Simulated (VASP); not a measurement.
# K2NaAsF6 (I4/m) in VASP: further runs

The runs below take K2NaAsF6 through single point, with PBEsol.

All numbers are computed with VASP 6.6.1; they aren't measurements. Logs are shortened: lines on timing, memory, paths and dates and some standing lists are left out, and cuts for length are marked.

## 1. The cell of the first run

Symmetry: I4/m, No. 87, tetragonal system. The conventional cell has a = 6.036 Å, b = 6.036 Å, c = 8.537 Å, α = 90.00°, β = 90.00°, γ = 90.00°. Within 3.7 Å of K (site symmetry -4) lie 12 F at 2.84 to 3.21 Å and 4 Na at 3.70 Å and 4 As at 3.70 Å. Within 2.9 Å of Na (site symmetry 4/m) lie 6 F at 2.23 to 2.24 Å. As (site symmetry 4/m) has 6 F at 2.04 to 2.06 Å within 2.7 Å. F (site symmetry 4) has 1 As at 2.04 Å and 1 Na at 2.23 Å within 2.7 Å. Within 2.7 Å of F (site symmetry m) lie 1 As at 2.06 Å and 1 Na at 2.24 Å.

## 2. Single point, PBEsol (atoms displaced along a vibrational mode)

Input file INCAR:

```
PREC = Accurate
ENCUT = 520
EDIFF = 1E-6
ISMEAR = 0
SIGMA = 0.05
LREAL = F
LASPH = T
NELM = 60
ALGO = Normal
ISIF = 2
LWAVE = F
LCHARG = T
GGA = PS
LELF = T
LVHAR = T
NBANDS = 47
```

Input file KPOINTS:

```
Automatic mesh
0
Gamma
  6 6 6
```

Input file POSCAR:

```
K2NaAsF6
1.0
    0.0000000000      4.2682902665      4.2682902665
    4.2682902665      0.0000000000      4.2682902665
    4.2682902665      4.2682902665      0.0000000000
K Na As F
2 1 1 6
Direct
    0.2500000000      0.2500000000      0.2500000000
    0.7500000000      0.7500000000      0.7500000000
    0.5000000000      0.5000000000      0.5000000000
    0.0000000000      0.0000000000      0.0000000000
    0.2393469686      0.2393469686      0.7606530314
    0.2088898085      0.7911101915      0.7301958713
    0.7606530314      0.7606530314      0.2393469686
    0.2698041287      0.7301958713      0.2088898085
    0.7301958713      0.2698041287      0.7911101915
    0.7911101915      0.2088898085      0.2698041287
```

Potentials or basis: VASP PAW PBE potentials, release 64 (K_sv, Na_pv, As, F).

Started as:

```
$ cat potpaw_PBE.64/K_sv/POTCAR potpaw_PBE.64/Na_pv/POTCAR potpaw_PBE.64/As/POTCAR potpaw_PBE.64/F/POTCAR > POTCAR
$ mpirun -np 1 vasp_std > vasp.out
```

OUTCAR:

```text
PREC = Accurate
   ENCUT = 520
   EDIFF = 1E-6
   ISMEAR = 0
   LREAL = F
   LASPH = T
   NELM = 60
   ISIF = 2
   GGA = PS

 ion  position               nearest neighbor table
   1  0.250  0.250  0.250-   6 2.84   8 2.84   9 2.84  10 2.84
   2  0.750  0.750  0.750-   6 2.84   8 2.84   9 2.84  10 2.84
   3  0.500  0.500  0.500-   5 2.23   7 2.23   6 2.24   8 2.24   9 2.24  10 2.24
   4  0.000  0.000  0.000-   5 2.04   7 2.04   6 2.06   8 2.06   9 2.06  10 2.06
   5  0.239  0.239  0.761-   4 2.04   3 2.23
   6  0.209  0.791  0.730-   4 2.06   3 2.24   1 2.84   2 2.84
   7  0.761  0.761  0.239-   4 2.04   3 2.23
   8  0.270  0.730  0.209-   4 2.06   3 2.24   1 2.84   2 2.84
   9  0.730  0.270  0.791-   4 2.06   3 2.24   1 2.84   2 2.84
  10  0.791  0.209  0.270-   4 2.06   3 2.24   1 2.84   2 2.84

  LATTYP: Found a face centered cubic cell.
 ALAT       =     8.5365805330

  Lattice vectors:

 A1 = (   0.0000000000,   4.2682902665,   4.2682902665)
 A2 = (   4.2682902665,   0.0000000000,   4.2682902665)
 A3 = (   4.2682902665,   4.2682902665,   0.0000000000)

Analysis of symmetry for initial positions (statically):
=====================================================================
 Subroutine PRICEL returns:
 Original cell was already a primitive cell.

 Routine SETGRP: Setting up the symmetry group for a
 face centered cubic supercell.

 Subroutine GETGRP returns: Found  8 space group operations
 (whereof  8 operations were pure point group operations)
 out of a pool of 48 trial point group operations.

The static configuration has the point symmetry C_4h.

Analysis of symmetry for dynamics (positions and initial velocities):
=====================================================================
 Subroutine PRICEL returns:
 Original cell was already a primitive cell.

 Routine SETGRP: Setting up the symmetry group for a
 face centered cubic supercell.

 Subroutine GETGRP returns: Found  8 space group operations
 (whereof  8 operations were pure point group operations)
 out of a pool of 48 trial point group operations.

The dynamic configuration has the point symmetry C_4h.

 Subroutine INISYM returns: Found  8 space group operations
 (whereof  8 operations are pure point group operations),
 and found     1 'primitive' translations

----------------------------------------------------------------------------------------

                                     Primitive cell

  volume of cell :     155.5220

  direct lattice vectors                    reciprocal lattice vectors
     0.000000000  4.268290267  4.268290267    -0.117142923  0.117142923  0.117142923
     4.268290267  0.000000000  4.268290267     0.117142923 -0.117142923  0.117142923
     4.268290267  4.268290267  0.000000000     0.117142923  0.117142923 -0.117142923

  length of vectors
     6.036273983  6.036273983  6.036273983     0.202897495  0.202897495  0.202897495

  position of ions in fractional coordinates (direct lattice)
     0.250000000  0.250000000  0.250000000
     0.750000000  0.750000000  0.750000000
     0.500000000  0.500000000  0.500000000
     0.000000000  0.000000000  0.000000000
     0.239346969  0.239346969  0.760653031
     0.208889808  0.791110192  0.730195871
     0.760653031  0.760653031  0.239346969
     0.269804129  0.730195871  0.208889808
     0.730195871  0.269804129  0.791110192
     0.791110192  0.208889808  0.269804129

  ion indices of the primitive-cell ions
   primitive index   ion index
                 1           1
                 2           2
                 3           3
                 4           4
                 5           5
                 6           6
                 7           7
                 8           8
                 9           9
                10          10

----------------------------------------------------------------------------------------

 KPOINTS: Automatic mesh

Automatic generation of k-mesh.
 Grid dimensions read from file:
 generate k-points for:    6    6    6

 Generating k-lattice:

  Cartesian coordinates                     Fractional coordinates (reciprocal lattice)
    -0.019523821  0.019523821  0.019523821     0.166666667  0.000000000  0.000000000
     0.019523821 -0.019523821  0.019523821     0.000000000  0.166666667  0.000000000
     0.019523821  0.019523821 -0.019523821     0.000000000  0.000000000  0.166666667

  Length of vectors
     0.033816249  0.033816249  0.033816249

  Shift w.r.t. Gamma in fractional coordinates (k-lattice)
     0.000000000  0.000000000  0.000000000

 Subroutine IBZKPT returns following result:
 ===========================================

 Found     36 irreducible k-points:

 Following reciprocal coordinates:
            Coordinates               Weight
  0.000000  0.000000  0.000000      1.000000
  0.166667  0.000000  0.000000      8.000000
  0.333333  0.000000  0.000000      8.000000
  0.500000  0.000000  0.000000      4.000000
  0.166667  0.166667  0.000000      2.000000
  0.000000  0.166667  0.166667      4.000000
[... 16 lines left out ...]
 -0.333333  0.333333  0.000000      4.000000
  0.000000 -0.333333  0.333333      8.000000
 [... further k-points ...]
   k-points           NKPTS =     36   k-points in BZ     NKDIM =     36   number of bands    NBANDS=     47
   number of dos      NEDOS =    301   number of ions     NIONS =     10
   total plane-waves  NPLWV = 110592
   dimension x,y,z NGX =    48 NGY =   48 NGZ =   48
   dimension x,y,z NGXF=    96 NGYF=   96 NGZF=   96
   ions per type =               2   1   1   6
   NGX,Y,Z   is equivalent  to a cutoff of  13.22, 13.22, 13.22 a.u.
   NGXF,Y,Z  is equivalent  to a cutoff of  26.44, 26.44, 26.44 a.u.
 SYSTEM =  unknown system
   PREC   = accura    normal or accurate (medium, high low for compatibility)
   ISTART =      0    job   : 0-new  1-cont  2-samecut
   ICHARG =      2    charge: 1-file 2-atom 10-const
   ISPIN  =      1    spin polarized calculation?
   LNONCOLLINEAR =      F non collinear calculations
   LSORBIT =      F    spin-orbit coupling
   LASPH  =      T    aspherical Exc in radial PAW
   ENCUT  =  520.0 eV  38.22 Ry    6.18 a.u.  11.22 11.22 11.22*2*pi/ulx,y,z
   NELM   =     60;   NELMIN=  2; NELMDL= -5     # of ELM steps
   EDIFF  = 0.1E-05   stopping-criterion for ELM
   LREAL  =      F    real-space projection
   EDIFFG = 0.1E-04   stopping-criterion for IOM
   NSW    =      0    number of steps for IOM
   IBRION =     -1    ionic relax: 0-MD 1-quasi-New 2-CG
   NFREE  =      0    steps in history (QN), initial steepest desc. (CG)
   ISIF   =      2    stress and relaxation
   ISYM   =      2    0-nonsym 1-usesym 2-fastsym
   POTIM  = 0.5000    time-step for ionic-motion
   TEBEG  =    0.0;   TEEND  =   0.0 temperature during run
   PSTRESS=    0.0 pullay stress
   NELECT =      72.0000    total number of electrons
   NUPDOWN=      -1.0000    fix difference up-down
   EMIN   =  10.00;   EMAX   =-10.00  energy-range for DOS
   EFERMI =   0.00;   METHOD = LEGACY
   ISMEAR =     0;   SIGMA  =   0.05  broadening in eV -4-tet -1-fermi 0-gaus
   EFERMI_NEDOS =   21; number of points for ismear=-14 and -15
   IALGO  =     38    algorithm
   IMIX   =      4    mixing-type and parameters
     AMIX     =   0.40;   BMIX     =  1.00
     AMIX_MAG =   1.60;   BMIX_MAG =  1.00
  volume/ion in A,a.u.               =      15.55       104.95
  Fermi-wavevector in a.u.,A,eV,Ry     =   1.266451  2.393245 21.822358  1.603898
  Thomas-Fermi vector in A             =   2.399651
   LORBIT       =      0    0 simple, 1 ext, 2 COOP (PROOUT), +10 PAW based schemes
   GGA     = PS    functional components
   LHFCALC =     F    Hartree Fock is set to
   AEXX    =    0.0000 exact exchange contribution
   IVDW    =     0    specifies the selected vdW correction
   LEPSILON=     F    determine dielectric tensor
   LRPA    =     F    only Hartree local field effects (RPA)
 non-spin polarized calculation
 Gauss-broadening in eV      SIGMA  =   0.05
  energy-cutoff  :      520.00
  volume of cell :      155.52
 maximum number of plane-waves:      4279
 NGX is ok and might be reduce to    48
   NGX = 23   NGY = 23   NGZ = 23

 number of electron      71.9999992 magnetization

 Free energy of the ion-electron system (eV)
  ---------------------------------------------------
  ext. energy  EPLUGINS =         0.00000000
  ---------------------------------------------------
  free energy    TOTEN  =       -45.83285324 eV

  energy without entropy =      -45.83285324  energy(sigma->0) =      -45.83285324

 E-fermi :   0.1157     XC(G=0):  -9.0766

 val. band max:       -0.1147511536   @ k =  -0.3333   0.5000   0.1667
 cond. band min:       4.3754635868   @ k =   0.5000   0.0000   0.0000
 fundamental gap:      4.4902147404
 Fermi energy:         0.1156975476

 k-point     1 :       0.0000    0.0000    0.0000
  band No.  band energies     occupation
      1     -28.2392      2.00000
      2     -28.2161      2.00000
      3     -22.3604      2.00000
      4     -22.0326      2.00000
      5     -21.9570      2.00000
      6     -21.9570      2.00000
[... 39 lines left out ...]
     46       9.2670      0.00000
     47       9.2684      0.00000

 k-point     2 :       0.1667    0.0000    0.0000
  band No.  band energies     occupation
      1     -28.2373      2.00000
      2     -28.2173      2.00000
      3     -22.3678      2.00000
      4     -22.0136      2.00000
      5     -21.9442      2.00000
      6     -21.9376      2.00000
[... 39 lines left out ...]
     46       9.3400      0.00000
     47       9.4761      0.00000

 k-point     3 :       0.3333    0.0000    0.0000
  band No.  band energies     occupation
      1     -28.2324      2.00000
      2     -28.2208      2.00000
      3     -22.3828      2.00000
      4     -21.9714      2.00000
      5     -21.9098      2.00000
      6     -21.8841      2.00000
[... 1039 lines left out ...]
     46       9.3697      0.00000
     47       9.5594      0.00000

 k-point    24 :       0.0000   -0.3333    0.3333
  band No.  band energies     occupation
      1     -28.2262      2.00000
      2     -28.2256      2.00000
      3     -22.3488      2.00000
      4     -21.9644      2.00000
      5     -21.9599      2.00000
      6     -21.9036      2.00000
[... 39 lines left out ...]
     46       9.3816      0.00000
     47       9.5271      0.00000

 [... further k-points ...]
[... 5 lines left out ...]
  --------------------------------------------------------------------------------------
  -------------------------------------------------------------------------------------
  Total       -0.7000920     -0.7000920     -0.1409515      0.0000000      0.0000000      0.0000000
  in kB       -7.2123017     -7.2123017     -1.4520733      0.0000002      0.0000000      0.0000000
  external PRESSURE =      -5.2922256 kB  Pullay stress =       0.0000000 kB

 VOLUME and BASIS-vectors are now :
 -----------------------------------------------------------------------------
  energy-cutoff  :      520.00
  volume of cell :      155.52
      direct lattice vectors                 reciprocal lattice vectors
     0.000000000  4.268290267  4.268290267    -0.117142923  0.117142923  0.117142923
     4.268290267  0.000000000  4.268290267     0.117142923 -0.117142923  0.117142923
     4.268290267  4.268290267  0.000000000     0.117142923  0.117142923 -0.117142923

 POSITION                                       TOTAL-FORCE (eV/Angst)
 -----------------------------------------------------------------------------------
      2.13415      2.13415      2.13415        -0.000000     -0.000000      0.000000
      6.40244      6.40244      6.40244        -0.000000     -0.000000      0.000000
      4.26829      4.26829      4.26829        -0.000000     -0.000000      0.000000
      0.00000      0.00000      0.00000        -0.000000     -0.000000      0.000000
      4.26829      4.26829      2.04320        -0.000000     -0.000000     -0.057048
      6.49338      4.00829      4.26829         0.131580     -0.051211      0.000000
      4.26829      4.26829      6.49338        -0.000000     -0.000000      0.057048
      4.00829      2.04320      4.26829        -0.051211     -0.131580      0.000000
      4.52829      6.49338      4.26829         0.051211      0.131580      0.000000
      2.04320      4.52829      4.26829        -0.131580      0.051211      0.000000
 -----------------------------------------------------------------------------------
    total drift:                                0.000000      0.000000      0.000000

  FREE ENERGIE OF THE ION-ELECTRON SYSTEM (eV)
  ---------------------------------------------------
  free  energy   TOTEN  =       -45.8328532370 eV

  energy  without entropy=      -45.8328532370  energy(sigma->0) =      -45.83285324
```

It took 5.2 min on 1 thread of Intel Xeon Platinum 8488C (Sapphire Rapids), shared host; peak memory 0.46 GiB.

What came out:

| Property | Result |
| --- | --- |
| Free energy | -45.8329 eV |
| Pressure | -0.5 GPa |
| Largest force | 0.141 eV/Å |
| Band gap on the k mesh | 4.49 eV (least direct gap 4.58 eV) |

Forces in eV/Å, atoms in the order of the input:
```
K    0.000  0.000  0.000
K    0.000  0.000  0.000
Na   0.000  0.000  0.000
As   0.000  0.000  0.000
F    0.000  0.000 -0.057
F    0.132 -0.051  0.000
F    0.000  0.000  0.057
F   -0.051 -0.132  0.000
F    0.051  0.132  0.000
F   -0.132  0.051  0.000
```

Caveat: the cell differs from its parent crystal (atoms displaced along a vibrational mode); the PAW data sets were made with another functional, which shifts forces and pressure a little. A k mesh can miss the band edges.

## 3. Single point, PBEsol (atoms displaced along a vibrational mode)

Input file INCAR:

```
  PREC = Accurate
  ENCUT = 520
  EDIFF = 1E-7
  ISMEAR = 0
  SIGMA = 0.05
  LREAL = False
  LASPH = True
  NELM = 100
  ALGO = Normal
  ISIF = 2
  LWAVE = False
  LCHARG = False
  GGA = PS
  NBANDS = 47
```

KPOINTS is that of step 2.

POSCAR, as its differences from that of step 2:

```diff
@@ -13,6 +13,6 @@
     0.2393469686      0.2393469686      0.7606530314
-    0.2088898085      0.7911101915      0.7301958713
+    0.2621898387      0.7378101613      0.7834959015
     0.7606530314      0.7606530314      0.2393469686
-    0.2698041287      0.7301958713      0.2088898085
-    0.7301958713      0.2698041287      0.7911101915
-    0.7911101915      0.2088898085      0.2698041287
+    0.2165040985      0.7834959015      0.2621898387
+    0.7834959015      0.2165040985      0.7378101613
+    0.7378101613      0.2621898387      0.2165040985
```

Potentials or basis: VASP PAW PBE potentials, release 64 (K_sv, Na_pv, As, F).

Started as:

```
$ cat potpaw_PBE.64/K_sv/POTCAR potpaw_PBE.64/Na_pv/POTCAR potpaw_PBE.64/As/POTCAR potpaw_PBE.64/F/POTCAR > POTCAR
$ mpirun -np 1 vasp_std > vasp.out
```

Wall time 5.7 min (1 thread of Intel Xeon Platinum 8488C (Sapphire Rapids), shared host); peak memory 0.46 GiB.

Results (log left out):

| Property | Result |
| --- | --- |
| Free energy | -45.8185 eV |
| Pressure | -0.3 GPa |
| Largest force | 0.090 eV/Å |
| Band gap on the k mesh | 4.48 eV (least direct gap 4.57 eV) |

Forces in eV/Å, atoms in the order of the input:
```
K    0.000  0.000  0.000
K    0.000  0.000  0.000
Na   0.000  0.000  0.000
As   0.000  0.000  0.000
F    0.000  0.000 -0.027
F    0.070  0.057  0.000
F    0.000  0.000  0.027
F    0.057 -0.070  0.000
F   -0.057  0.070  0.000
F   -0.070 -0.057  0.000
```

Stress tensor (GPa, compression positive):
```
-0.45  0.00  0.00
 0.00 -0.45  0.00
 0.00  0.00 -0.13
```

Levels at points of the mesh, in eV from the valence-band top:
```csv
k point,band 34,band 35,band 36,band 37,band 38,band 39
"(0.00, 0.00, 0.00)",-2.45,-2.45,-0.74,4.88,4.88,4.92
"(0.50, 0.00, 0.00)",-2.63,-2.60,-0.09,4.48,5.34,5.39
"(0.50, 0.50, 0.00)",-2.88,-2.46,-0.02,5.20,5.27,5.27
"(0.00, 0.50, 0.50)",-2.86,-2.46,-0.04,5.14,5.26,5.32
```

Caveat: the cell differs from its parent crystal (atoms displaced along a vibrational mode); the PAW data sets were made with another functional, which shifts forces and pressure a little. A k mesh can miss the band edges.

(Part 1 of 2 ends here.)
